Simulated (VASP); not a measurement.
# Which magnetic order does CeTiGe3 take?, part 2 of 3

Wanted: the lowest of several collinear orders of CeTiGe3. The start is a computed cell from the Materials Project.

VASP 6.6.1, plane waves and PAW; the level of theory is named at each step.

Still holding for the runs below: The magnetic state follows from one typed start and may not be the lowest. DFT+U on an f shell has many metastable occupations, and no search among them was made.

So far: Set-up; Magnetic order, 10 atoms, start order ferro.

**2. Magnetic order, 10 atoms, start order ferro (continued)**

Level of this step: PBE, DFT+U (Ce f 6 eV), spin-polarised, from parallel moments; plane waves and PAW (Ce, Ti_sv, Ge_d) (VASP).

Spin moment in the PAW sphere by atom:

```
atom  spin moment in the PAW sphere (μB)
 Ce1                               0.594
 Ce2                               0.594
 Ti3                              -0.007
 Ti4                              -0.007
 Ge5                              -0.001
 Ge6                              -0.001
 Ge7                              -0.001
 Ge8                              -0.001
 Ge9                              -0.001
Ge10                              -0.001
```

Force by atom:

```
atom  x (eV/Å)  y (eV/Å)  z (eV/Å)   size
 Ce1     0.000     0.000     0.000  0.000
 Ce2     0.000     0.000     0.000  0.000
 Ti3     0.000     0.000     0.000  0.000
 Ti4     0.000     0.000     0.000  0.000
 Ge5     0.000    -0.159     0.000  0.159
 Ge6     0.000     0.159     0.000  0.159
 Ge7     0.137     0.079     0.000  0.159
 Ge8    -0.137    -0.079     0.000  0.159
 Ge9    -0.137     0.079     0.000  0.159
Ge10     0.137    -0.079     0.000  0.159
```

Spin density in the ab plane at fractional z = 0.250, with atoms of Ce and Ge within 0.2 Å of it.

Ten even steps from '_' (0.00 e/Å³) to '@' (0.58 e/Å³), each cell a mean:
```
__________________________________
__________________________________
__________________________________
__________..----..________________
________::**%%++..________________
______..++@@@@--__________________
______..++##==..__________________
______..::::..____________________
__________________________________
__________________________________
__________________________________
__________________________________
__________________________________
__________________________________
__________________________________
__________________________________
__________________________________
```
Columns run along a (6.2 Å), rows up along b (6.2 Å). Atoms in or near the plane, at fractional coordinates: Ce at (0.33, 0.67), Ge at (0.80, 0.60), Ge at (0.40, 0.20), Ge at (0.80, 0.20).

Valence density in the ab plane at fractional z = 0.250, with atoms of Ce and Ge within 0.2 Å of it. It is the smooth field of the valence electrons, not physical close to the nuclei.

Values in e/Å³, 9 rows by 16 columns, each cell a mean:
```
 0  0  0  0  0  0  0  0  0  0  0  0  0  0  0  0
 0  0  0  0  0  1  1  1  1  0  0  0  0  0  0  0
 0  0  0  1  2  1  2  2  1  0  0  0  2  5  4  1
 0  0  1  2  2  2  2  1  0  0  0  4 13 13  4  1
 0  0  0  1  1  1  0  0  0  0  1  2  4  2  0  0
 0  0  0  0  0  0  0  1  1  0  0  0  0  1  1  0
 0  0  0  0  0  3  9  9  3  0  0  1  6 10  6  1
 0  0  0  0  2  8 12  5  1  0  1  5 11  9  2  0
 0  0  0  0  1  1  1  0  0  0  0  1  1  1  0  0
```
Columns run along a (6.2 Å), rows up along b (6.2 Å). Atoms in or near the plane, at fractional coordinates: Ce at (0.33, 0.67), Ge at (0.80, 0.60), Ge at (0.40, 0.20), Ge at (0.80, 0.20).

The largest moment at the end is 0.59 μB, and the moments of the cell sum to 1.30 μB.

**3. Magnetic order, 10 atoms, start order antiferro**

This step: PBE, DFT+U (Ce f 6 eV), spin-polarised, from moments of both signs; plane waves and PAW (Ce, Ti_sv, Ge_d) (VASP 6.6.1).

Input file INCAR:

```
SYSTEM = CeTiGe3
PREC = Normal
ENCUT = 380
EDIFF = 1E-06
NELM = 150
ISMEAR = -1
SIGMA = 0.15
LREAL = .FALSE.
ALGO = Normal
GGA = PE
NBANDS = 83
ISPIN = 2
MAGMOM = 1 -1 0 0 0 0 0 0 0 0
LDAU = .TRUE.
LDAUTYPE = 2
LDAUL = 3 -1 -1
LDAUU = 6 0 0
LDAUJ = 0 0 0
LDAUPRINT = 1
LASPH = .TRUE.
LMAXMIX = 6
AMIX = 0.2
BMIX = 1E-04
AMIX_MAG = 0.8
BMIX_MAG = 1E-04
LORBIT = 11
LWAVE = .FALSE.
LCHARG = .TRUE.
KPAR = 4
```

Input file POSCAR:

```
CeTiGe3
1.0
    6.2496957815      0.0000000000      0.0000000000
   -3.1248478908      5.4123953127      0.0000000000
    0.0000000000      0.0000000000      5.8854743101
Ce Ti Ge
2 2 6
Direct
    0.3333333300      0.6666666700      0.2500000000
    0.6666666700      0.3333333300      0.7500000000
    0.0000000000      0.0000000000      0.5000000000
    0.0000000000      0.0000000000      0.0000000000
    0.1978947600      0.3957895200      0.7500000000
    0.8021052400      0.6042104800      0.2500000000
    0.6042104800      0.8021052400      0.7500000000
    0.3957895200      0.1978947600      0.2500000000
    0.1978947600      0.8021052400      0.7500000000
    0.8021052400      0.1978947600      0.2500000000
```

Input file KPOINTS:

```
Automatic mesh
0
Gamma
6 6 6
0 0 0
```

Potentials, in the order of the species: Ce, Ti_sv and Ge_d (PBE family, release 64).

The run is started by

```
mpirun -np 4 vasp_std
```

Log:

```text
[... set-up lines as in an earlier step ...]
 entering main loop
       N       E                     dE             d eps       ncg     rms          rms(c)
DAV:   1     0.162689370390E+04    0.16269E+04   -0.45360E+04 10518   0.316E+03
DAV:   2     0.402786453728E+03   -0.12241E+04   -0.11386E+04  9312   0.857E+02
DAV:   3     0.584110107372E+01   -0.39695E+03   -0.37136E+03 10291   0.273E+02
DAV:   4    -0.584615651804E+02   -0.64303E+02   -0.62622E+02 12678   0.108E+02
DAV:   5    -0.627758300929E+02   -0.43143E+01   -0.42760E+01 13584   0.286E+01    0.211E+01
DAV:   6    -0.568234771437E+02    0.59524E+01   -0.28201E+01 15453   0.180E+01    0.905E+00
DAV:   7    -0.574628019424E+02   -0.63932E+00   -0.75567E+00 14344   0.876E+00    0.115E+01
DAV:   8    -0.567509877212E+02    0.71181E+00   -0.25114E+00 17224   0.621E+00    0.569E+00
DAV:   9    -0.566749175108E+02    0.76070E-01   -0.12858E+00 12842   0.450E+00    0.271E+00
DAV:  10    -0.567322541296E+02   -0.57337E-01   -0.11016E+00 12658   0.333E+00    0.406E+00
DAV:  11    -0.567399841958E+02   -0.77301E-02   -0.83757E-02 15333   0.945E-01    0.392E+00
DAV:  12    -0.568745449213E+02   -0.13456E+00   -0.44521E-01 15520   0.678E-01    0.547E+00
DAV:  13    -0.567632347824E+02    0.11131E+00   -0.84136E-01 12672   0.112E+00    0.434E+00
DAV:  14    -0.567660372349E+02   -0.28025E-02   -0.96657E-01 12488   0.203E+00    0.408E+00
DAV:  15    -0.567712725973E+02   -0.52354E-02   -0.22410E-01 14328   0.103E+00    0.298E+00
DAV:  16    -0.567660142185E+02    0.52584E-02   -0.51361E-03 15778   0.224E-01    0.297E+00
DAV:  17    -0.567659519820E+02    0.62237E-04   -0.17358E-03 14485   0.926E-02    0.297E+00
DAV:  18    -0.568022170061E+02   -0.36265E-01   -0.23838E-02 13360   0.175E-01    0.313E+00
DAV:  19    -0.567497520940E+02    0.52465E-01   -0.19539E+00 13045   0.126E+00    0.415E+00
DAV:  20    -0.567589544102E+02   -0.92023E-02   -0.33125E-02 13376   0.678E-01    0.347E+00
DAV:  21    -0.566932431722E+02    0.65711E-01   -0.84802E-01 14184   0.896E-01    0.102E+00
DAV:  22    -0.567069106194E+02   -0.13667E-01   -0.70770E-02 13856   0.677E-01    0.154E+00
DAV:  23    -0.567124721482E+02   -0.55615E-02   -0.11821E-01 12660   0.781E-01    0.371E-01
DAV:  24    -0.567118366425E+02    0.63551E-03   -0.57125E-03 13274   0.214E-01    0.395E-01
DAV:  25    -0.567085869931E+02    0.32496E-02   -0.55585E-03 14346   0.124E-01    0.256E-01
DAV:  26    -0.567052708812E+02    0.33161E-02   -0.44595E-03 13874   0.909E-02    0.277E-01
DAV:  27    -0.567027377063E+02    0.25332E-02   -0.42331E-03 12856   0.809E-02    0.203E-01
DAV:  28    -0.567016311879E+02    0.11065E-02   -0.15847E-03 11648   0.573E-02    0.173E-01
DAV:  29    -0.567009193544E+02    0.71183E-03   -0.12715E-03 11480   0.357E-02    0.143E-01
DAV:  30    -0.567007717057E+02    0.14765E-03   -0.25430E-04 11120   0.245E-02    0.127E-01
DAV:  31    -0.567003288901E+02    0.44282E-03   -0.12741E-03 11240   0.376E-02    0.102E-01
DAV:  32    -0.567001645351E+02    0.16436E-03   -0.12627E-03 11069   0.474E-02    0.564E-02
DAV:  33    -0.567001096268E+02    0.54908E-04   -0.51032E-04 10904   0.361E-02    0.309E-02
DAV:  34    -0.567001011871E+02    0.84397E-05   -0.34781E-05 11198   0.162E-02    0.292E-02
DAV:  35    -0.567001138897E+02   -0.12703E-04   -0.53050E-05 10624   0.104E-02    0.311E-02
DAV:  36    -0.567001071140E+02    0.67758E-05   -0.81236E-06  8890   0.544E-03    0.282E-02
DAV:  37    -0.567001054744E+02    0.16395E-05   -0.28415E-06  8320   0.463E-03    0.278E-02
DAV:  38    -0.567000855598E+02    0.19915E-04   -0.48504E-05 11104   0.944E-03    0.157E-02
DAV:  39    -0.567000814836E+02    0.40762E-05   -0.79517E-06  8680   0.474E-03    0.119E-02
DAV:  40    -0.567000755931E+02    0.58905E-05   -0.50460E-05 10056   0.675E-03    0.595E-03
DAV:  41    -0.567000750585E+02    0.53468E-06   -0.74099E-06 10400   0.655E-03
   1 F= -.56700075E+02 E0= -.56353700E+02  d E =-.692750E+00  mag=     0.0000
```

Elapsed: 8.4 min, on 4 MPI ranks of Intel Xeon Platinum 8259CL at 2.50GHz (Skylake/Cascade Lake), shared host; peak memory 2 GiB; 27 min of CPU time.

Parts of OUTCAR (step 3):

```text
 Found     28 irreducible k-points:

   NELECT =     132.0000    total number of electrons

atom =   1  type =  1  l = 3

 onsite density matrix

spin component  1

  0.1211  0.0000 -0.0000 -0.0000  0.0000  0.0000  0.0000
  0.0000  0.0138 -0.0000  0.0000  0.0000 -0.0000 -0.0000
 -0.0000 -0.0000  0.1337  0.0000 -0.0000 -0.0000 -0.0000
 -0.0000  0.0000  0.0000  0.1414  0.0000 -0.0000  0.0000
  0.0000  0.0000 -0.0000  0.0000  0.1337  0.0000 -0.0000
  0.0000 -0.0000 -0.0000 -0.0000  0.0000  0.0138  0.0000
  0.0000 -0.0000 -0.0000  0.0000 -0.0000  0.0000  0.1237

spin component  2

  0.0189  0.0000 -0.0000  0.0000  0.0000 -0.0000  0.0000
  0.0000  0.0102 -0.0000  0.0000 -0.0000 -0.0000 -0.0000
 -0.0000 -0.0000  0.0193 -0.0000 -0.0000  0.0000 -0.0000
  0.0000  0.0000 -0.0000  0.0129  0.0000 -0.0000  0.0000
  0.0000 -0.0000 -0.0000  0.0000  0.0193  0.0000 -0.0000
 -0.0000 -0.0000  0.0000 -0.0000  0.0000  0.0102  0.0000
  0.0000 -0.0000 -0.0000  0.0000 -0.0000  0.0000  0.0194

 occupancies and eigenvectors

  o =  0.0102  v =  0.0000  0.0000  0.0000  0.0000  0.0000  0.0000  0.0000 -0.0000  0.4129 -0.0000 -0.0000 -0.0000 -0.9108  0.0000      0.0000  0.0000  0.0000  0.0000  0.0000  0.0000  0.0000  0.0000  0.0000  0.0000  0.0000  0.0000  0.0000  0.0000
  o =  0.0102  v =  0.0000  0.0000  0.0000  0.0000  0.0000  0.0000  0.0000 -0.0000 -0.9108 -0.0000  0.0000  0.0000 -0.4129 -0.0000      0.0000  0.0000  0.0000  0.0000  0.0000  0.0000  0.0000  0.0000  0.0000  0.0000  0.0000  0.0000  0.0000  0.0000
  o =  0.0129  v =  0.0000  0.0000  0.0000  0.0000  0.0000  0.0000  0.0000  0.0000 -0.0000 -0.0000 -1.0000 -0.0000  0.0000  0.0000      0.0000  0.0000  0.0000  0.0000  0.0000  0.0000  0.0000  0.0000  0.0000  0.0000  0.0000  0.0000  0.0000  0.0000
  o =  0.0138  v = -0.0000  0.8822  0.0000 -0.0000  0.0000  0.4708  0.0000  0.0000  0.0000  0.0000  0.0000  0.0000  0.0000  0.0000      0.0000  0.0000  0.0000  0.0000  0.0000  0.0000  0.0000  0.0000  0.0000  0.0000  0.0000  0.0000  0.0000  0.0000
  o =  0.0138  v = -0.0000 -0.4708  0.0000  0.0000 -0.0000  0.8822  0.0000  0.0000  0.0000  0.0000  0.0000  0.0000  0.0000  0.0000      0.0000  0.0000  0.0000  0.0000  0.0000  0.0000  0.0000  0.0000  0.0000  0.0000  0.0000  0.0000  0.0000  0.0000
  o =  0.0189  v =  0.0000  0.0000  0.0000  0.0000  0.0000  0.0000  0.0000 -1.0000 -0.0000 -0.0000 -0.0000  0.0000  0.0000  0.0000      0.0000  0.0000  0.0000  0.0000  0.0000  0.0000  0.0000  0.0000  0.0000  0.0000  0.0000  0.0000  0.0000  0.0000
  o =  0.0193  v =  0.0000  0.0000  0.0000  0.0000  0.0000  0.0000  0.0000  0.0000  0.0000  0.7308 -0.0000  0.6826  0.0000  0.0000      0.0000  0.0000  0.0000  0.0000  0.0000  0.0000  0.0000  0.0000  0.0000  0.0000  0.0000  0.0000  0.0000  0.0000
  o =  0.0193  v =  0.0000  0.0000  0.0000  0.0000  0.0000  0.0000  0.0000  0.0000  0.0000 -0.6826 -0.0000  0.7308  0.0000 -0.0000      0.0000  0.0000  0.0000  0.0000  0.0000  0.0000  0.0000  0.0000  0.0000  0.0000  0.0000  0.0000  0.0000  0.0000
  o =  0.0194  v =  0.0000  0.0000  0.0000  0.0000  0.0000  0.0000  0.0000 -0.0000  0.0000  0.0000 -0.0000  0.0000 -0.0000 -1.0000      0.0000  0.0000  0.0000  0.0000  0.0000  0.0000  0.0000  0.0000  0.0000  0.0000  0.0000  0.0000  0.0000  0.0000
  o =  0.1211  v = -1.0000 -0.0000 -0.0000 -0.0000  0.0000 -0.0000  0.0000  0.0000  0.0000  0.0000  0.0000  0.0000  0.0000  0.0000      0.0000  0.0000  0.0000  0.0000  0.0000  0.0000  0.0000  0.0000  0.0000  0.0000  0.0000  0.0000  0.0000  0.0000
  o =  0.1237  v =  0.0000 -0.0000  0.0000 -0.0000  0.0000  0.0000  1.0000  0.0000  0.0000  0.0000  0.0000  0.0000  0.0000  0.0000      0.0000  0.0000  0.0000  0.0000  0.0000  0.0000  0.0000  0.0000  0.0000  0.0000  0.0000  0.0000  0.0000  0.0000
  o =  0.1337  v = -0.0000 -0.0000 -0.7310  0.0000 -0.6824 -0.0000  0.0000  0.0000  0.0000  0.0000  0.0000  0.0000  0.0000  0.0000      0.0000  0.0000  0.0000  0.0000  0.0000  0.0000  0.0000  0.0000  0.0000  0.0000  0.0000  0.0000  0.0000  0.0000
  o =  0.1337  v =  0.0000  0.0000 -0.6824  0.0000  0.7310 -0.0000  0.0000  0.0000  0.0000  0.0000  0.0000  0.0000  0.0000  0.0000      0.0000  0.0000  0.0000  0.0000  0.0000  0.0000  0.0000  0.0000  0.0000  0.0000  0.0000  0.0000  0.0000  0.0000
  o =  0.1414  v = -0.0000  0.0000  0.0000  1.0000  0.0000 -0.0000  0.0000  0.0000  0.0000  0.0000  0.0000  0.0000  0.0000  0.0000      0.0000  0.0000  0.0000  0.0000  0.0000  0.0000  0.0000  0.0000  0.0000  0.0000  0.0000  0.0000  0.0000  0.0000

atom =   2  type =  1  l = 3

 onsite density matrix

spin component  1

  0.0189  0.0000 -0.0000 -0.0000  0.0000 -0.0000  0.0000
  0.0000  0.0102 -0.0000  0.0000 -0.0000 -0.0000 -0.0000
 -0.0000 -0.0000  0.0193 -0.0000 -0.0000  0.0000 -0.0000
 -0.0000  0.0000 -0.0000  0.0129  0.0000 -0.0000  0.0000
  0.0000 -0.0000 -0.0000  0.0000  0.0193  0.0000 -0.0000
 -0.0000 -0.0000  0.0000 -0.0000  0.0000  0.0102  0.0000
  0.0000 -0.0000 -0.0000  0.0000 -0.0000  0.0000  0.0194

spin component  2

  0.1211 -0.0000 -0.0000  0.0000  0.0000 -0.0000  0.0000
 -0.0000  0.0138 -0.0000  0.0000 -0.0000 -0.0000 -0.0000
 -0.0000 -0.0000  0.1337  0.0000 -0.0000  0.0000 -0.0000
  0.0000  0.0000  0.0000  0.1414 -0.0000 -0.0000  0.0000
  0.0000 -0.0000 -0.0000 -0.0000  0.1337 -0.0000 -0.0000
 -0.0000 -0.0000  0.0000 -0.0000 -0.0000  0.0138  0.0000
[...]
o =  0.0194  v = -0.0000  0.0000  0.0000 -0.0000  0.0000 -0.0000 -1.0000  0.0000  0.0000  0.0000  0.0000  0.0000  0.0000  0.0000      0.0000  0.0000  0.0000  0.0000  0.0000  0.0000  0.0000  0.0000  0.0000  0.0000  0.0000  0.0000  0.0000  0.0000
  o =  0.1211  v =  0.0000  0.0000  0.0000  0.0000  0.0000  0.0000  0.0000 -1.0000  0.0000 -0.0000  0.0000  0.0000  0.0000  0.0000      0.0000  0.0000  0.0000  0.0000  0.0000  0.0000  0.0000  0.0000  0.0000  0.0000  0.0000  0.0000  0.0000  0.0000
  o =  0.1237  v =  0.0000  0.0000  0.0000  0.0000  0.0000  0.0000  0.0000  0.0000  0.0000  0.0000 -0.0000  0.0000  0.0000  1.0000      0.0000  0.0000  0.0000  0.0000  0.0000  0.0000  0.0000  0.0000  0.0000  0.0000  0.0000  0.0000  0.0000  0.0000
  o =  0.1337  v =  0.0000  0.0000  0.0000  0.0000  0.0000  0.0000  0.0000  0.0000  0.0000  0.7310  0.0000  0.6824 -0.0000 -0.0000      0.0000  0.0000  0.0000  0.0000  0.0000  0.0000  0.0000  0.0000  0.0000  0.0000  0.0000  0.0000  0.0000  0.0000
  o =  0.1337  v =  0.0000  0.0000  0.0000  0.0000  0.0000  0.0000  0.0000  0.0000  0.0000 -0.6824 -0.0000  0.7310  0.0000  0.0000      0.0000  0.0000  0.0000  0.0000  0.0000  0.0000  0.0000  0.0000  0.0000  0.0000  0.0000  0.0000  0.0000  0.0000
  o =  0.1414  v =  0.0000  0.0000  0.0000  0.0000  0.0000  0.0000  0.0000 -0.0000 -0.0000  0.0000 -1.0000  0.0000  0.0000 -0.0000      0.0000  0.0000  0.0000  0.0000  0.0000  0.0000  0.0000  0.0000  0.0000  0.0000  0.0000  0.0000  0.0000  0.0000

 E-fermi :   8.0082

 spin component 1
 k-point     1 :       0.0000    0.0000    0.0000
  band No.  band energies     occupation
    ...
     61       6.1147      1.00000
     62       6.4900      0.99996
     63       6.4900      0.99996
     64       7.3760      0.98544
     65       7.6783      0.90018
     66       8.1450      0.28659
     67       8.1450      0.28657
     68       8.1890      0.23058
     69       8.4675      0.04472
     70       8.4675      0.04472
    ...

 k-point     2 :       0.1667    0.0000    0.0000
  band No.  band energies     occupation
    ...
     62       6.5314      0.99995
     63       6.6842      0.99985
     64       7.4883      0.96971
     65       7.4932      0.96873
     66       7.8495      0.74235
     67       8.1801      0.24131
     68       8.3543      0.09054
     69       8.4467      0.05102
     70       8.4562      0.04803
     71       8.5462      0.02695
    ...

 k-point     3 :       0.3333    0.0000    0.0000
  band No.  band energies     occupation
    ...
     61       6.0085      1.00000
     62       6.4753      0.99996
     63       6.8199      0.99964
     64       6.9569      0.99910
     65       7.3952      0.98348
     66       8.1716      0.25173
     67       8.1736      0.24929
     68       8.3621      0.08633
     69       8.4360      0.05460
     70       8.4379      0.05395
    ...

 k-point     4 :       0.5000    0.0000    0.0000
  band No.  band energies     occupation
    ...
     61       6.4280      0.99997
     62       6.5202      0.99995
     63       6.6312      0.99990
     64       6.6651      0.99987
     65       7.0663      0.99813
     66       8.1169      0.32635
     67       8.2779      0.14213
     68       8.3438      0.09645
     69       8.4141      0.06262
     70       8.4328      0.05571
    ...

  Total        0.6950556      0.6950556     -1.7642833     -0.0000000      0.0000000      0.0000000
  in kB        5.5937139      5.5937139    -14.1987151     -0.0000000      0.0000000      0.0000000
  external PRESSURE =      -1.0037624 kB  Pullay stress =       0.0000000 kB

 POSITION                                       TOTAL-FORCE (eV/Angst)
 -----------------------------------------------------------------------------------
     -0.00000      3.60826      1.47137         0.000000      0.000000      0.000000
      3.12485      1.80413      4.41411         0.000000      0.000000      0.000000
      0.00000      0.00000      2.94274         0.000000      0.000000      0.000000
      0.00000      0.00000      0.00000         0.000000      0.000000      0.000000
     -0.00000      2.14217      4.41411         0.000000     -0.155548      0.000000
      3.12485      3.27023      1.47137        -0.000000      0.155548     -0.000000
      1.26967      4.34131      4.41411         0.134709      0.077774      0.000000
      1.85517      1.07108      1.47137        -0.134709     -0.077774     -0.000000
     -1.26967      4.34131      4.41411        -0.134709      0.077774      0.000000
      4.39452      1.07108      1.47137         0.134709     -0.077774     -0.000000
 -----------------------------------------------------------------------------------
    total drift:                               -0.000043      0.000025      0.000000

  FREE ENERGIE OF THE ION-ELECTRON SYSTEM (eV)
  ---------------------------------------------------
  free  energy   TOTEN  =       -56.7000750585 eV

  energy  without entropy=      -56.0073254544  energy(sigma->0) =      -56.35370026

 total charge
# of ion       s       p       d       f       tot
--------------------------------------------------
    1        1.982   5.717   0.950   0.788   9.437
    2        1.982   5.717   0.950   0.788   9.437
    3        2.169   6.130   2.013   0.000  10.312
    4        2.169   6.130   2.013   0.000  10.312
    5        1.147   1.260  10.024   0.000  12.432
    6        1.147   1.260  10.024   0.000  12.432
    7        1.147   1.260  10.024   0.000  12.432
    8        1.147   1.260  10.024   0.000  12.432
    9        1.147   1.260  10.024   0.000  12.432
   10        1.147   1.260  10.024   0.000  12.432
--------------------------------------------------
tot         15.184  31.255  66.071   1.576 114.087

 magnetization (x)
# of ion       s       p       d       f       tot
--------------------------------------------------
    1       -0.002  -0.003   0.022   0.570   0.587
    2        0.002   0.003  -0.022  -0.570  -0.587
    3        0.000   0.000   0.000   0.000   0.000
    4        0.000   0.000   0.000   0.000   0.000
    5        0.000  -0.001  -0.000   0.000  -0.001
    6       -0.000   0.001   0.000   0.000   0.001
    7        0.000  -0.001  -0.000   0.000  -0.001
    8       -0.000   0.001   0.000   0.000   0.001
    9        0.000  -0.001  -0.000   0.000  -0.001
   10       -0.000   0.001   0.000   0.000   0.001
--------------------------------------------------
tot          0.000   0.000   0.000   0.000   0.000

[... 9 parts as in an earlier step ...]

[... 4 further parts left out ...]
```

Numbers from this step:

```
electronic cycles       : 41
free energy (TOTEN)     : -56.7001 eV
energy at zero smearing : -56.3537 eV
```

Spin moment in the PAW sphere by atom:

```
atom  spin moment in the PAW sphere (μB)
 Ce1                               0.587
 Ce2                              -0.587
 Ti3                               0.000
 Ti4                               0.000
 Ge5                              -0.001
 Ge6                               0.001
 Ge7                              -0.001
 Ge8                               0.001
 Ge9                              -0.001
Ge10                               0.001
```

Force by atom:

```
atom  x (eV/Å)  y (eV/Å)  z (eV/Å)   size
 Ce1     0.000     0.000     0.000  0.000
 Ce2     0.000     0.000     0.000  0.000
 Ti3     0.000     0.000     0.000  0.000
 Ti4     0.000     0.000     0.000  0.000
 Ge5     0.000    -0.156     0.000  0.156
 Ge6     0.000     0.156     0.000  0.156
 Ge7     0.135     0.078     0.000  0.156
 Ge8    -0.135    -0.078     0.000  0.156
 Ge9    -0.135     0.078     0.000  0.156
Ge10     0.135    -0.078     0.000  0.156
```

(Continued in part 3 of 3.)

[Lines on the potential files, build, host, timing and source positions are cut from VASP's logs without a mark.]

[Logs are printed without paths, hosts, clocks, repeated set-up lines and the standing remarks that a program may print on its own settings, such as how far it seeks lower states.]

[Hosts, paths, dates, database ids (printed as entryN), source tags and the programs' standing remarks are cut or masked in the printed files.]

[Runs that stopped without an error message from VASP are left out.]

[In band tables of VASP the shares of atoms and orbitals are scaled to a sum of 1 inside the atoms' spheres.]
